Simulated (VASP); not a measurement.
# ZrPbO3 (P4/mmm) in VASP: a series of runs

ZrPbO3 is run at these levels: PBEsol; tasks: single point.

Everything below comes from runs of VASP 6.6.1. Logs are shortened: lines on timing, memory, paths and dates and some standing lists are left out, and cuts for length are marked.

## 1. The cell of the first run

Symmetry: P4/mmm, No. 123, tetragonal system. The conventional cell has a = 3.690 Å, b = 3.690 Å, c = 5.217 Å, α = 90.00°, β = 90.00°, γ = 90.00°. Zr (site symmetry 4/mmm) has 4 O at 1.84 Å within 2.4 Å. Within 3.4 Å of Pb (site symmetry 4/mmm) lie 12 O at 2.61 to 3.20 Å. Within 2.4 Å of O (site symmetry mmm) lie 2 Zr at 1.84 Å. Within 3.4 Å of O (site symmetry 4/mmm) lie 2 Zr at 2.61 Å and 4 Pb at 2.61 Å and 8 O at 3.20 Å.

## 2. Single point, PBEsol

Input file INCAR:

```
SYSTEM = ZrPbO3
PREC     = Accurate       ! precision mode
ENCUT    = 520            ! plane-wave cutoff, eV
EDIFF    = 1E-6           ! SCF threshold, eV
ISMEAR   = 0              ! smearing method
SIGMA    = 0.05           ! smearing width, eV
LREAL    = .False.        ! projectors in reciprocal space
LASPH    = .True.         ! aspherical terms in the spheres
NELM     = 60             ! most SCF steps
ALGO     = Normal         ! electronic algorithm
ISIF     = 2              ! what is computed and relaxed
LWAVE    = .False.        ! write WAVECAR
LCHARG   = .True.         ! write CHGCAR
GGA      = PS             ! functional
LELF     = .True.         ! ELF
LVHAR    = .True.       
NBANDS   = 30             ! bands
```

Input file KPOINTS:

```
regular mesh
0
Gamma
  8 8 8
  0 0 0
```

Input file POSCAR:

```
ZrPbO3
1.0
    3.6896531282      0.0000000000      0.0000000000
    0.0000000000      3.6896531282      0.0000000000
    0.0000000000      0.0000000000      5.2171695233
Zr Pb O
1 1 3
Direct
    0.0000000000      0.0000000000      0.0000000000
    0.5000000000      0.5000000000      0.5000000000
    0.5000000000      0.0000000000      0.0000000000
    0.0000000000      0.0000000000      0.5000000000
    0.0000000000      0.5000000000      0.0000000000
```

Potentials or basis: VASP PAW PBE potentials, release 64 (Zr_sv, Pb_d, O).

Launch:

```sh
> cat potpaw_PBE.64/Zr_sv/POTCAR potpaw_PBE.64/Pb_d/POTCAR potpaw_PBE.64/O/POTCAR > POTCAR
> mpirun -np 1 vasp_std > vasp.out
```

OUTCAR:

```text
SYSTEM = ZrPbO3
   PREC = Accurate
   ENCUT = 520
   EDIFF = 1E-6
   ISMEAR = 0
   LREAL = .False.
   LASPH = .True.
   NELM = 60
   ISIF = 2
   GGA = PS

 ion  position               nearest neighbor table
   1  0.000  0.000  0.000-   3 1.84   5 1.84   5 1.84   3 1.84   4 2.61   4 2.61   2 3.69   2 3.69
                             2 3.69   2 3.69   2 3.69   2 3.69   2 3.69   2 3.69
   2  0.500  0.500  0.500-   4 2.61   4 2.61   4 2.61   4 2.61   1 3.69   1 3.69   1 3.69   1 3.69
                             1 3.69   1 3.69   1 3.69   1 3.69
   3  0.500  0.000  0.000-   1 1.84   1 1.84
   4  0.000  0.000  0.500-   1 2.61   1 2.61   2 2.61   2 2.61   2 2.61   2 2.61
   5  0.000  0.500  0.000-   1 1.84   1 1.84

  LATTYP: Found a simple tetragonal cell.
 ALAT       =     3.6896531282
 C/A-ratio  =     1.4140000000

  Lattice vectors:

 A1 = (   3.6896531282,   0.0000000000,   0.0000000000)
 A2 = (   0.0000000000,   3.6896531282,   0.0000000000)
 A3 = (   0.0000000000,   0.0000000000,   5.2171695233)

Analysis of symmetry for initial positions (statically):
=====================================================================
 Subroutine PRICEL returns:
 Original cell was already a primitive cell.

 Routine SETGRP: Setting up the symmetry group for a
 simple tetragonal supercell.

 Subroutine GETGRP returns: Found 16 space group operations
 (whereof 16 operations were pure point group operations)
 out of a pool of 16 trial point group operations.

The static configuration has the point symmetry D_4h.

Analysis of symmetry for dynamics (positions and initial velocities):
=====================================================================
 Subroutine PRICEL returns:
 Original cell was already a primitive cell.

 Routine SETGRP: Setting up the symmetry group for a
 simple tetragonal supercell.

 Subroutine GETGRP returns: Found 16 space group operations
 (whereof 16 operations were pure point group operations)
 out of a pool of 16 trial point group operations.

The dynamic configuration has the point symmetry D_4h.

 Subroutine INISYM returns: Found 16 space group operations
 (whereof 16 operations are pure point group operations),
 and found     1 'primitive' translations

----------------------------------------------------------------------------------------

                                     Primitive cell

  volume of cell :      71.0241

  direct lattice vectors                    reciprocal lattice vectors
     3.689653128  0.000000000  0.000000000     0.271028188  0.000000000  0.000000000
     0.000000000  3.689653128  0.000000000     0.000000000  0.271028188  0.000000000
     0.000000000  0.000000000  5.217169523     0.000000000  0.000000000  0.191674814

  length of vectors
     3.689653128  3.689653128  5.217169523     0.271028188  0.271028188  0.191674814

  position of ions in fractional coordinates (direct lattice)
     0.000000000  0.000000000  0.000000000
     0.500000000  0.500000000  0.500000000
     0.500000000  0.000000000  0.000000000
     0.000000000  0.000000000  0.500000000
     0.000000000  0.500000000  0.000000000

  ion indices of the primitive-cell ions
   primitive index   ion index
                 1           1
                 2           2
                 3           3
                 4           4
                 5           5

----------------------------------------------------------------------------------------

 KPOINTS: regular mesh

Automatic generation of k-mesh.
 Grid dimensions read from file:
 generate k-points for:    8    8    8

 Generating k-lattice:

  Cartesian coordinates                     Fractional coordinates (reciprocal lattice)
     0.033878523  0.000000000  0.000000000     0.125000000  0.000000000  0.000000000
     0.000000000  0.033878523  0.000000000     0.000000000  0.125000000  0.000000000
     0.000000000  0.000000000  0.023959352     0.000000000  0.000000000  0.125000000

  Length of vectors
     0.033878523  0.033878523  0.023959352

  Shift w.r.t. Gamma in fractional coordinates (k-lattice)
     0.000000000  0.000000000  0.000000000

 Subroutine IBZKPT returns following result:
 ===========================================

 Found     75 irreducible k-points:

 Following reciprocal coordinates:
            Coordinates               Weight
  0.000000  0.000000  0.000000      1.000000
  0.125000  0.000000  0.000000      4.000000
  0.250000  0.000000  0.000000      4.000000
  0.375000  0.000000  0.000000      4.000000
  0.500000  0.000000  0.000000      2.000000
  0.125000  0.125000  0.000000      4.000000
[... 16 lines left out ...]
  0.375000  0.125000  0.125000     16.000000
  0.500000  0.125000  0.125000      8.000000
 [... further k-points ...]
   k-points           NKPTS =     75   k-points in BZ     NKDIM =     75   number of bands    NBANDS=     30
   number of dos      NEDOS =    301   number of ions     NIONS =      5
   total plane-waves  NPLWV =  31360
[... 32 lines left out ...]
   IALGO  =     38    algorithm
   IMIX   =      4    mixing-type and parameters
     AMIX     =   0.40;   BMIX     =  1.00
     AMIX_MAG =   1.60;   BMIX_MAG =  1.00
  volume/ion in A,a.u.               =      14.20        95.86
  Fermi-wavevector in a.u.,A,eV,Ry     =   1.395587  2.637278 26.499581  1.947664
  Thomas-Fermi vector in A             =   2.519025
   LORBIT       =      0    0 simple, 1 ext, 2 COOP (PROOUT), +10 PAW based schemes
   GGA     = PS    functional components
   LHFCALC =     F    Hartree Fock is set to
   AEXX    =    0.0000 exact exchange contribution
   IVDW    =     0    specifies the selected vdW correction
   LEPSILON=     F    determine dielectric tensor
   LRPA    =     F    only Hartree local field effects (RPA)
 non-spin polarized calculation
 Gauss-broadening in eV      SIGMA  =   0.05
  energy-cutoff  :      520.00
  volume of cell :       71.02
 maximum number of plane-waves:      1964
 NGX is ok and might be reduce to    28
   NGX = 13   NGY = 13   NGZ = 19

 number of electron      43.9999990 magnetization

 Free energy of the ion-electron system (eV)
  ---------------------------------------------------
  ext. energy  EPLUGINS =         0.00000000
  ---------------------------------------------------
  free energy    TOTEN  =       -37.50128835 eV

  energy without entropy =      -37.50128835  energy(sigma->0) =      -37.50128835

 E-fermi :   6.7207     XC(G=0): -11.1700

 val. band max:        6.3491750406   @ k =   0.0000   0.0000   0.0000
 cond. band min:       7.0350766462   @ k =   0.5000   0.0000   0.0000
 fundamental gap:      0.6859016055
 Fermi energy:         6.7206863854

 k-point     1 :       0.0000    0.0000    0.0000
  band No.  band energies     occupation
      1     -40.6602      2.00000
      2     -19.3647      2.00000
      3     -19.3647      2.00000
      4     -18.8980      2.00000
      5     -11.5387      2.00000
      6     -11.4536      2.00000
[... 22 lines left out ...]
     29      13.3053      0.00000
     30      14.6018      0.00000

 k-point     2 :       0.1250    0.0000    0.0000
  band No.  band energies     occupation
      1     -40.6569      2.00000
      2     -19.5256      2.00000
      3     -19.3603      2.00000
      4     -18.8928      2.00000
      5     -11.4875      2.00000
      6     -11.1329      2.00000
[... 22 lines left out ...]
     29      13.0875      0.00000
     30      15.4558      0.00000

 k-point     3 :       0.2500    0.0000    0.0000
  band No.  band energies     occupation
      1     -40.6490      2.00000
      2     -19.8742      2.00000
      3     -19.3497      2.00000
      4     -18.8803      2.00000
      5     -11.4552      2.00000
      6     -10.9299      2.00000
[... 22 lines left out ...]
     29      12.6122      0.00000
     30      16.1947      0.00000

 k-point     4 :       0.3750    0.0000    0.0000
  band No.  band energies     occupation
      1     -40.6411      2.00000
      2     -20.1804      2.00000
      3     -19.3391      2.00000
      4     -18.8677      2.00000
      5     -11.4261      2.00000
      6     -10.6906      2.00000
[... 616 lines left out ...]
     29      12.2481      0.00000
     30      16.6952      0.00000

 k-point    23 :       0.3750    0.1250    0.1250
  band No.  band energies     occupation
      1     -40.6379      2.00000
      2     -20.1749      2.00000
      3     -19.4987      2.00000
      4     -18.8655      2.00000
      5     -11.0310      2.00000
      6     -10.7867      2.00000
[... 22 lines left out ...]
     29      13.3551      0.00000
     30      17.2272      0.00000

 k-point    24 :       0.5000    0.1250    0.1250
  band No.  band energies     occupation
      1     -40.6346      2.00000
      2     -20.2919      2.00000
      3     -19.4941      2.00000
      4     -18.8602      2.00000
      5     -11.0206      2.00000
      6     -10.7251      2.00000
[... 22 lines left out ...]
     29      13.9119      0.00000
     30      16.8609      0.00000

 [... further k-points ...]
[... 5 lines left out ...]
  --------------------------------------------------------------------------------------
  -------------------------------------------------------------------------------------
  Total       24.3079636     24.3079636     -7.2574700      0.0000000     -0.0000000      0.0000000
  in kB      548.3440476    548.3440476   -163.7155031      0.0000000     -0.0000000      0.0000000
  external PRESSURE =     310.9908641 kB  Pullay stress =       0.0000000 kB

 VOLUME and BASIS-vectors are now :
 -----------------------------------------------------------------------------
  energy-cutoff  :      520.00
  volume of cell :       71.02
      direct lattice vectors                 reciprocal lattice vectors
     3.689653128  0.000000000  0.000000000     0.271028188  0.000000000  0.000000000
     0.000000000  3.689653128  0.000000000     0.000000000  0.271028188  0.000000000
     0.000000000  0.000000000  5.217169523     0.000000000  0.000000000  0.191674814

 POSITION                                       TOTAL-FORCE (eV/Angst)
 -----------------------------------------------------------------------------------
      0.00000      0.00000      0.00000         0.000000      0.000000      0.000000
      1.84483      1.84483      2.60858         0.000000      0.000000      0.000000
      1.84483      0.00000      0.00000         0.000000      0.000000      0.000000
      0.00000      0.00000      2.60858         0.000000      0.000000      0.000000
      0.00000      1.84483      0.00000         0.000000      0.000000      0.000000
 -----------------------------------------------------------------------------------
    total drift:                                0.000000      0.000000     -0.000000

  FREE ENERGIE OF THE ION-ELECTRON SYSTEM (eV)
  ---------------------------------------------------
  free  energy   TOTEN  =       -37.5012883463 eV

  energy  without entropy=      -37.5012883463  energy(sigma->0) =      -37.50128835
```

It took 2.5 min on 1 thread of Intel Xeon 6975P-C, shared host; peak memory 0.29 GiB.

What came out:

* Free energy: -37.5013 eV
* Pressure: 31.1 GPa
* Band gap on the k mesh: 0.69 eV, indirect (least direct gap 0.71 eV)

Caveat: the PAW data sets were made with another functional, which shifts forces and pressure a little; spin-orbit coupling is left out, which moves the levels of the heavy elements.

## 3. Single point, PBEsol

Input file INCAR:

```
SYSTEM = ZrPbO3
PREC = Accurate ; ENCUT = 520
EDIFF = 1E-6 ; ISMEAR = 0
SIGMA = 0.05 ; LREAL = .FALSE.
LASPH = .TRUE. ; NELM = 100
ALGO = Normal ; ISIF = 2
LWAVE = .FALSE. ; LCHARG = .FALSE.
GGA = PS ; NBANDS = 30
```

Input file KPOINTS:

```
Automatic mesh
0
G
  8 8 8
  0 0 0
```

POSCAR: that of step 2 with these lines changed.

```diff
@@ -2,5 +2,5 @@
 1.0
-    3.6896531282      0.0000000000      0.0000000000
-    0.0000000000      3.6896531282      0.0000000000
-    0.0000000000      0.0000000000      5.2171695233
+    4.3718209518      0.0000000000      0.0000000000
+    0.0000000000      4.3718209518      0.0000000000
+    0.0000000000      0.0000000000      3.7160478090
 Zr Pb O
```

Potentials or basis: VASP PAW PBE potentials, release 64 (Zr_sv, Pb_d, O).

Launch:

```sh
> cat potpaw_PBE.64/Zr_sv/POTCAR potpaw_PBE.64/Pb_d/POTCAR potpaw_PBE.64/O/POTCAR > POTCAR
> mpirun -np 1 vasp_std > vasp.out
```

Wall time 2.6 min (1 thread of Intel Xeon 6975P-C, shared host); peak memory 0.29 GiB.

Results (log left out):

| Quantity | Value |
| --- | --- |
| Free energy | -39.9415 eV |
| Pressure | 8.1 GPa |
| Band gap on the k mesh | 1.01 eV, indirect (least direct gap 1.25 eV) |

Stress tensor (GPa, compression positive):
```
-9.89  0.00  0.00
 0.00 -9.89  0.00
 0.00  0.00 44.16
```

Levels at points of the mesh, in eV from the valence-band top:
```csv
k point,band 19,band 20,band 21,band 22,band 23,band 24,band 25,band 26
"(0.00, 0.00, 0.00)",-1.18,-1.05,-1.05,0.00,2.97,3.42,3.42,5.70
"(0.50, 0.00, 0.00)",-1.38,-1.12,-0.56,-0.03,2.09,3.44,4.16,4.74
"(0.50, 0.50, 0.00)",-1.91,-1.08,-0.75,-0.11,3.35,3.35,4.97,4.97
"(0.00, 0.00, 0.50)",-1.75,-1.08,-1.08,-0.23,1.01,3.16,4.30,4.30
"(0.50, 0.00, 0.50)",-2.96,-2.35,-1.49,-0.42,3.41,3.47,4.58,4.88
"(0.50, 0.50, 0.50)",-3.73,-0.84,-0.84,-0.78,4.65,5.43,5.43,5.98
```

Caveat: the PAW data sets were made with another functional, which shifts forces and pressure a little; spin-orbit coupling is left out, which moves the levels of the heavy elements.

## 4. Single point, PBEsol

Input file INCAR:

```
ALGO = Normal ; EDIFF = 1E-6
ENCUT = 520 ; GGA = PS
ISIF = 2 ; ISMEAR = 0
LASPH = True ; LCHARG = True
LELF = True ; LREAL = False
LVHAR = True ; LWAVE = False
NBANDS = 30 ; NELM = 80
PREC = Accurate ; SIGMA = 0.05
```

Input file KPOINTS:

```
k-points
0
Gamma
  8 8 8
```

POSCAR: that of step 3 with these lines changed.

```diff
@@ -2,5 +2,5 @@
 1.0
-    4.3718209518      0.0000000000      0.0000000000
-    0.0000000000      4.3718209518      0.0000000000
-    0.0000000000      0.0000000000      3.7160478090
+    3.8971003918      0.0000000000      0.0000000000
+    0.0000000000      3.8971003918      0.0000000000
+    0.0000000000      0.0000000000      4.6765204701
 Zr Pb O
```

Launch:

```sh
> cat potpaw_PBE.64/Zr_sv/POTCAR potpaw_PBE.64/Pb_d/POTCAR potpaw_PBE.64/O/POTCAR > POTCAR
> mpirun -np 1 vasp_std > vasp.out
```

Wall time 2.7 min (1 thread of Intel Xeon 6975P-C, shared host); peak memory 0.29 GiB.

The run converged. Its results:

* Free energy: -40.0788 eV
* Pressure: 9.0 GPa
* Band gap on the k mesh: 1.58 eV, direct

Stress tensor (GPa, compression positive):
```
 21.18   0.00   0.00
  0.00  21.18   0.00
  0.00   0.00 -15.23
```

Levels at points of the mesh, in eV from the valence-band top:
| k point | band 20 | band 21 | band 22 | band 23 | band 24 | band 25 |
| --- | --- | --- | --- | --- | --- | --- |
| (0.00, 0.00, 0.00) | -1.03 | -0.30 | -0.30 | 3.34 | 3.34 | 3.73 |
| (0.50, 0.00, 0.00) | -1.09 | -0.38 | 0.00 | 1.58 | 3.46 | 4.23 |
| (0.50, 0.50, 0.00) | -3.13 | -1.62 | -0.01 | 3.16 | 4.67 | 4.67 |
| (0.00, 0.00, 0.50) | -1.03 | -0.33 | -0.33 | 2.48 | 3.73 | 4.21 |
| (0.50, 0.00, 0.50) | -1.73 | -0.49 | -0.23 | 3.27 | 3.76 | 4.54 |
| (0.50, 0.50, 0.50) | -1.08 | -1.08 | -0.02 | 5.06 | 5.49 | 5.49 |

Caveat: the PAW data sets were made with another functional, which shifts forces and pressure a little; spin-orbit coupling is left out, which moves the levels of the heavy elements. A k mesh can miss the band edges.

## 5. Single point, PBEsol

Input file INCAR:

```
SYSTEM = ZrPbO3
ALGO = Normal
EDIFF = 1E-6
ENCUT = 520
GGA = PS
ISIF = 2
ISMEAR = 0
LASPH = .TRUE.
LCHARG = .FALSE.
LREAL = .FALSE.
LWAVE = .FALSE.
NBANDS = 30
NELM = 60
PREC = Accurate
SIGMA = 0.05
```

Input file KPOINTS:

```
k-points
0
G
  8 8 8
  0 0 0
```

POSCAR: that of step 4 with these lines changed.

```diff
@@ -2,5 +2,5 @@
 1.0
-    3.8971003918      0.0000000000      0.0000000000
-    0.0000000000      3.8971003918      0.0000000000
-    0.0000000000      0.0000000000      4.6765204701
+    3.7944970969      0.0000000000      0.0000000000
+    0.0000000000      3.7944970969      0.0000000000
+    0.0000000000      0.0000000000      4.9328462259
 Zr Pb O
```

Launch:

```sh
> cat potpaw_PBE.64/Zr_sv/POTCAR potpaw_PBE.64/Pb_d/POTCAR potpaw_PBE.64/O/POTCAR > POTCAR
> mpirun -np 1 vasp_std > vasp.out
```

It took 2.3 min on 1 thread of Intel Xeon 6975P-C, shared host; peak memory 0.29 GiB.

It converged, with:

```
Free energy            : -39.0313 eV
Pressure               : 18.2 GPa
Band gap on the k mesh : 1.22 eV, direct
```

Stress tensor (GPa, compression positive):
```
 35.66   0.00   0.00
  0.00  35.66   0.00
  0.00   0.00 -16.71
```

Levels at points of the mesh, in eV from the valence-band top:
```tsv
k point	band 18	band 19	band 20	band 21	band 22	band 23	band 24	band 25	band 26	band 27
(0.00, 0.00, 0.00)	-1.61	-1.61	-1.31	-0.14	-0.14	3.26	3.26	3.77	4.70	4.93
(0.50, 0.00, 0.00)	-2.07	-1.57	-1.37	-0.20	0.00	1.22	3.41	3.74	5.34	5.77
(0.50, 0.50, 0.00)	-3.67	-3.57	-3.57	-1.92	-0.02	2.78	4.71	4.71	5.35	6.74
(0.00, 0.00, 0.50)	-1.80	-1.80	-1.55	-0.16	-0.16	2.35	3.77	3.83	3.83	7.13
(0.50, 0.00, 0.50)	-2.74	-2.62	-1.76	-0.24	-0.21	2.76	3.18	4.16	4.86	6.98
(0.50, 0.50, 0.50)	-4.44	-3.10	-1.79	-1.79	-0.03	4.56	5.43	5.43	7.19	7.19
```

Caveat: the PAW data sets were made with another functional, which shifts forces and pressure a little; spin-orbit coupling is left out, which moves the levels of the heavy elements. A k mesh can miss the band edges.

## 6. Summary

| cell | gap on the mesh (eV) | pressure (GPa) |
| --- | --- | --- |
| a = 3.690, b = 3.690, c = 5.217 Å, 5 atoms | 0.69 | 31.1 |
| a = 4.372, b = 4.372, c = 3.716 Å, 5 atoms | 1.01 | 8.1 |
| a = 3.897, b = 3.897, c = 4.677 Å, 5 atoms | 1.58 | 9.0 |
| a = 3.794, b = 3.794, c = 4.933 Å, 5 atoms | 1.22 | 18.2 |

Alike in all rows: task single point; level PBEsol; potentials or basis VASP PAW PBE potentials, release 64 (Zr_sv, Pb_d, O); no spin polarisation; k mesh 8 × 8 × 8; cutoff (eV) 520; smearing gaussian 0.05 eV.

Caveats: the PAW data sets were made with another functional, which shifts forces and pressure a little; spin-orbit coupling is left out, which moves the levels of the heavy elements.

Absolute energies hang on the potentials; compare differences alone.
